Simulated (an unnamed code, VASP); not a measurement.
# MoS2: VASP beside the unnamed code

Aim: how closely do two programs agree when they are given the same cell, functional and k mesh? The cell is taken from a series of runs on this material, whose earlier steps may have relaxed, scaled, displaced or heated it; both programs get it as it stands.

Main program and level: unnamed code; plane waves, with VASP 6.6.1 beside it; PBE.

## (1) Starting point

The cell holds 12 atoms: 8 S and 4 Mo. Its edges and angles: a = 6.338 Å, b = 6.338 Å, c = 18.130 Å, α = 90.0°, β = 90.0°, γ = 120.0°. It derives from MoS2. As first built, before any earlier steps moved the atoms or strained the cell (in the runner's words): kind sheets cut from a layered crystal; sheets 1. Vacuum lies along c.

Structure file:

```xyz
12
Lattice="6.3380 0.0000 0.0000 -3.1690 5.4889 0.0000 0.0000 0.0000 18.1303" Properties=species:S:1:pos:R:3
S     1.5845    0.9148   10.6263
S     0.0000    3.6592   10.6263
S     4.7535    0.9148   10.6263
S     3.1690    3.6592   10.6263
S     1.5845    0.9148    7.5040
S     0.0000    3.6592    7.5040
S     4.7535    0.9148    7.5040
S     3.1690    3.6592    7.5040
Mo    0.0000    1.8296    9.0651
Mo   -1.5845    4.5741    9.0651
Mo    3.1690    1.8296    9.0651
Mo    1.5845    4.5741    9.0651
```

## (2) VASP: single point, PBE

With cell and atoms fixed, the geometry can't cause a difference; cores, projectors, grids and the points listed under the comparison can.

Lines of VASP's logs that name or quote its potential files are left out.

INCAR

```
SYSTEM = MoS2
PREC = Accurate
ENCUT = 400
EDIFF = 1E-06
NELM = 120
ISMEAR = -1
SIGMA = 0.02
LREAL = .FALSE.
ALGO = Normal
GGA = PE
NBANDS = 64
LASPH = .TRUE.
LORBIT = 11
LWAVE = .FALSE.
LCHARG = .FALSE.
ISIF = 2
GGA_COMPAT = .FALSE.
EFERMI = MIDGAP
KPAR = 2
```

POSCAR

```
MoS2
1.0
    6.3380000005      0.0000000000      0.0000000000
   -3.1690000002      5.4888690096      0.0000000000
    0.0000000000      0.0000000000     18.1302960000
S Mo
8 4
Direct
    0.3333333334      0.1666666666      0.5861096553
    0.3333333334      0.6666666666      0.5861096553
    0.8333333334      0.1666666666      0.5861096553
    0.8333333334      0.6666666666      0.5861096553
    0.3333333334      0.1666666666      0.4138903447
    0.3333333334      0.6666666666      0.4138903447
    0.8333333334      0.1666666666      0.4138903447
    0.8333333334      0.6666666666      0.4138903447
    0.1666666667      0.3333333333      0.5000000000
    0.1666666667      0.8333333333      0.5000000000
    0.6666666667      0.3333333333      0.5000000000
    0.6666666667      0.8333333333      0.5000000000
```

KPOINTS

```
Automatic mesh
0
Gamma
6 6 1
0 0 0
```

PAW data sets: S and Mo_sv (PBE family, release 64).

On the command line:

```console
> mpirun -np 2 vasp_std
```

Numbers of over 12 decimals in the logs are rounded to 6 here.

Log:

```text
[banner, memory and clock lines left out]
running    2 mpi-ranks, on    1 nodes
 distrk:  each k-point on    1 cores,    2 groups
 distr:  one band on    1 cores,    1 groups

 POSCAR found type information on POSCAR S Mo
 POSCAR found :  2 types and      12 ions
 LDA part: xc-table for (Slater+PW92), standard interpolation
 POSCAR, INCAR and KPOINTS ok, starting setup
 FFT: planning ... GRIDC
 FFT: planning ... GRID_SOFT
 FFT: planning ... GRID
 WAVECAR not read
 entering main loop
       N       E                     dE             d eps       ncg     rms          rms(c)
DAV:   1     0.765879541308E+03    0.76588E+03   -0.47958E+04  1152   0.109E+03
DAV:   2    -0.232710126154E+02   -0.78915E+03   -0.77457E+03  1216   0.284E+02
DAV:   3    -0.911386151021E+02   -0.67868E+02   -0.67126E+02  1032   0.780E+01
DAV:   4    -0.933307147152E+02   -0.21921E+01   -0.21784E+01  1216   0.139E+01
DAV:   5    -0.933817209939E+02   -0.51006E-01   -0.50936E-01  1200   0.206E+00    0.480E+01
DAV:   6    -0.889246829865E+02    0.44570E+01   -0.38134E+01  1000   0.246E+01    0.184E+01
DAV:   7    -0.881053666331E+02    0.81932E+00   -0.15847E+01  1008   0.156E+01    0.114E+01
DAV:   8    -0.873969719267E+02    0.70839E+00   -0.26666E+00  1112   0.686E+00    0.372E+00
DAV:   9    -0.874126608058E+02   -0.15689E-01   -0.30226E-01  1216   0.181E+00    0.182E+00
DAV:  10    -0.873898890114E+02    0.22772E-01   -0.10633E-01  1112   0.136E+00    0.513E-01
DAV:  11    -0.873862110319E+02    0.36780E-02   -0.67262E-03  1120   0.317E-01    0.181E-01
DAV:  12    -0.873859492987E+02    0.26173E-03   -0.87932E-04  1120   0.100E-01    0.744E-02
DAV:  13    -0.873856973160E+02    0.25198E-03   -0.24169E-03  1064   0.134E-01    0.961E-02
DAV:  14    -0.873860782759E+02   -0.38096E-03   -0.23503E-04  1192   0.622E-02    0.324E-02
DAV:  15    -0.873862154611E+02   -0.13719E-03   -0.95684E-05  1048   0.325E-02    0.264E-02
DAV:  16    -0.873863326716E+02   -0.11721E-03   -0.32535E-05  1080   0.210E-02    0.779E-03
DAV:  17    -0.873864249778E+02   -0.92306E-04   -0.54247E-05   880   0.128E-02    0.640E-03
DAV:  18    -0.873865705981E+02   -0.14562E-03   -0.71990E-06   864   0.537E-03    0.311E-03
DAV:  19    -0.873866797706E+02   -0.10917E-03   -0.73320E-06   880   0.576E-03    0.511E-03
DAV:  20    -0.873867249588E+02   -0.45188E-04   -0.30339E-06   832   0.372E-03    0.816E-04
DAV:  21    -0.873867426601E+02   -0.17701E-04   -0.11045E-06   808   0.166E-03    0.795E-04
DAV:  22    -0.873867467719E+02   -0.41119E-05   -0.18124E-07   704   0.861E-04    0.707E-04
DAV:  23    -0.873867488355E+02   -0.20636E-05   -0.18323E-07   688   0.635E-04    0.225E-04
DAV:  24    -0.873867488920E+02   -0.56472E-07   -0.22851E-08   568   0.305E-04
   1 F= -.87386749E+02 E0= -.87386749E+02  d E =-.183083E-19
```

OUTCAR, selected parts (step 2):

```text
ion  position               nearest neighbor table
   1  0.333  0.167  0.586-  10 2.41  11 2.41   9 2.41
   2  0.333  0.667  0.586-   9 2.41  12 2.41  10 2.41
   3  0.833  0.167  0.586-  12 2.41   9 2.41  11 2.41
   4  0.833  0.667  0.586-  11 2.41  10 2.41  12 2.41
   5  0.333  0.167  0.414-  10 2.41  11 2.41   9 2.41
   6  0.333  0.667  0.414-   9 2.41  12 2.41  10 2.41
   7  0.833  0.167  0.414-  12 2.41   9 2.41  11 2.41
   8  0.833  0.667  0.414-  11 2.41  10 2.41  12 2.41
   9  0.167  0.333  0.500-   2 2.41   6 2.41   3 2.41   7 2.41   1 2.41   5 2.41  10 3.17  10 3.17
                            11 3.17  11 3.17  12 3.17  12 3.17
  10  0.167  0.833  0.500-   1 2.41   5 2.41   4 2.41   8 2.41   6 2.41   2 2.41   9 3.17   9 3.17
                            12 3.17  12 3.17  11 3.17  11 3.17
  11  0.667  0.333  0.500-   4 2.41   8 2.41   5 2.41   1 2.41   7 2.41   3 2.41  12 3.17  12 3.17
                             9 3.17   9 3.17  10 3.17  10 3.17
  12  0.667  0.833  0.500-   3 2.41   7 2.41   6 2.41   2 2.41   4 2.41   8 2.41  11 3.17  11 3.17
                            10 3.17  10 3.17   9 3.17   9 3.17

  LATTYP: Found a hexagonal cell.
 ALAT       =     6.3380000005
 C/A-ratio  =     2.8605705268

 Subroutine GETGRP returns: Found 12 space group operations
 (whereof 12 operations were pure point group operations)

The static configuration has the point symmetry D_3h.

 Found      7 irreducible k-points:

   k-points           NKPTS =      7   k-points in BZ     NKDIM =      7   number of bands    NBANDS=     64

   dimension x,y,z NGX =    42 NGY =   42 NGZ =  120
   dimension x,y,z NGXF=    84 NGYF=   84 NGZF=  240

   ENCUT  =  400.0 eV  29.40 Ry    5.42 a.u.  10.34 10.34 29.57*2*pi/ulx,y,z

   NELECT =     104.0000    total number of electrons

 k-points in reciprocal lattice and weights: Automatic mesh
   0.00000000  0.00000000  0.00000000       0.028
   0.16666667  0.00000000  0.00000000       0.167
   0.33333333  0.00000000  0.00000000       0.167
   0.50000000  0.00000000  0.00000000       0.083
   0.16666667  0.16666667  0.00000000       0.167
   0.33333333  0.16666667  0.00000000       0.333
   0.33333333  0.33333333  0.00000000       0.056

 average (electrostatic) potential at core
       1 -92.8653       2 -92.8653       3 -92.8653       4 -92.8653       5 -92.8653
       6 -92.8653       7 -92.8653       8 -92.8653       9 -83.1663      10 -83.1663
      11 -83.1663      12 -83.1663

 E-fermi :  -0.7295

 k-point     1 :       0.0000    0.0000    0.0000
  band No.  band energies     occupation
    ...
     48      -2.5336      2.00000
     49      -2.2182      2.00000
     50      -2.2182      2.00000
     51      -2.2182      2.00000
     52      -1.6128      2.00000
     53       0.7128      0.00000
     54       0.7128      0.00000
     55       0.7128      0.00000
     56       1.2195      0.00000
     57       1.2195      0.00000
    ...

 k-point     2 :       0.1667    0.0000    0.0000
  band No.  band energies     occupation
    ...
     48      -2.6329      2.00000
     49      -2.3879      2.00000
     50      -2.0804      2.00000
     51      -2.0804      2.00000
     52      -1.6619      2.00000
     53       0.6782      0.00000
     54       0.7210      0.00000
     55       0.7210      0.00000
     56       1.0627      0.00000
     57       1.0860      0.00000
    ...

 k-point     3 :       0.3333    0.0000    0.0000
  band No.  band energies     occupation
    ...
     48      -2.6682      2.00000
     49      -2.5646      2.00000
     50      -2.0743      2.00000
     51      -2.0743      2.00000
     52      -1.8899      2.00000
     53       0.6682      0.00000
     54       0.6682      0.00000
     55       0.6702      0.00000
     56       0.7369      0.00000
     57       0.7772      0.00000
    ...

  Total        1.8163041      1.8163041      0.9665862      0.0000000     -0.0000000      0.0000000
  in kB        4.6138041      4.6138041      2.4553373      0.0000000     -0.0000000      0.0000000
  external PRESSURE =       3.8943152 kB  Pullay stress =       0.0000000 kB

  energy-cutoff  :      400.00
  volume of cell :      630.72
      direct lattice vectors                 reciprocal lattice vectors
     6.338000001  0.000000000  0.000000000     0.157778479  0.091093447  0.000000000
    -3.169000000  5.488869010  0.000000000     0.000000000  0.182186895  0.000000000
     0.000000000  0.000000000 18.130296000     0.000000000  0.000000000  0.055156298

 POSITION                                       TOTAL-FORCE (eV/Angst)
 -----------------------------------------------------------------------------------
      1.58450      0.91481     10.62634         0.000000     -0.000000      0.117740
      0.00000      3.65925     10.62634        -0.000000     -0.000000      0.117740
      4.75350      0.91481     10.62634        -0.000000     -0.000000      0.117740
      3.16900      3.65925     10.62634        -0.000000     -0.000000      0.117740
      1.58450      0.91481      7.50395        -0.000000     -0.000000     -0.117740
      0.00000      3.65925      7.50395         0.000000     -0.000000     -0.117740
      4.75350      0.91481      7.50395        -0.000000     -0.000000     -0.117740
      3.16900      3.65925      7.50395        -0.000000     -0.000000     -0.117740
      0.00000      1.82962      9.06515        -0.000000      0.000000     -0.000000
     -1.58450      4.57406      9.06515         0.000000      0.000000      0.000000
      3.16900      1.82962      9.06515         0.000000      0.000000      0.000000
      1.58450      4.57406      9.06515        -0.000000      0.000000      0.000000
 -----------------------------------------------------------------------------------
    total drift:                               -0.000005      0.000003      0.000000

  FREE ENERGIE OF THE ION-ELECTRON SYSTEM (eV)
  ---------------------------------------------------
  free  energy   TOTEN  =       -87.3867488920 eV

  energy  without entropy=      -87.3867488920  energy(sigma->0) =      -87.38674889

 total charge
# of ion       s       p       d       tot
------------------------------------------
    1        1.363   2.341   0.000   3.704
    2        1.363   2.341   0.000   3.704
    3        1.363   2.341   0.000   3.704
    4        1.363   2.341   0.000   3.704
    5        1.363   2.341   0.000   3.704
    6        1.363   2.341   0.000   3.704
    7        1.363   2.341   0.000   3.704
    8        1.363   2.341   0.000   3.704
    9        2.291   6.222   3.946  12.459
   10        2.291   6.222   3.946  12.459
   11        2.291   6.222   3.946  12.459
   12        2.291   6.222   3.946  12.459
--------------------------------------------------
tot         20.071  43.614  15.782  79.468

[... 3 further parts left out ...]
```

This run has no spin polarisation, so a moment on Mo, if there is one, isn't seen. The gap is read on the k-mesh alone, so it is an upper bound where the band edges lie off the mesh.

(Part 1 of 2 ends here.)

[Lines on the potential files, build, host, timing and source positions are cut from VASP's logs without a mark.]

[Logs are printed without paths, hosts, clocks, repeated set-up lines and the standing remarks that a program may print on its own settings, such as how far it seeks lower states.]

[Hosts, paths, dates, database ids (printed as entryN), source tags and the programs' standing remarks are cut or masked in the printed files.]

[VASP runs that did not converge can be left out without a line of their own.]
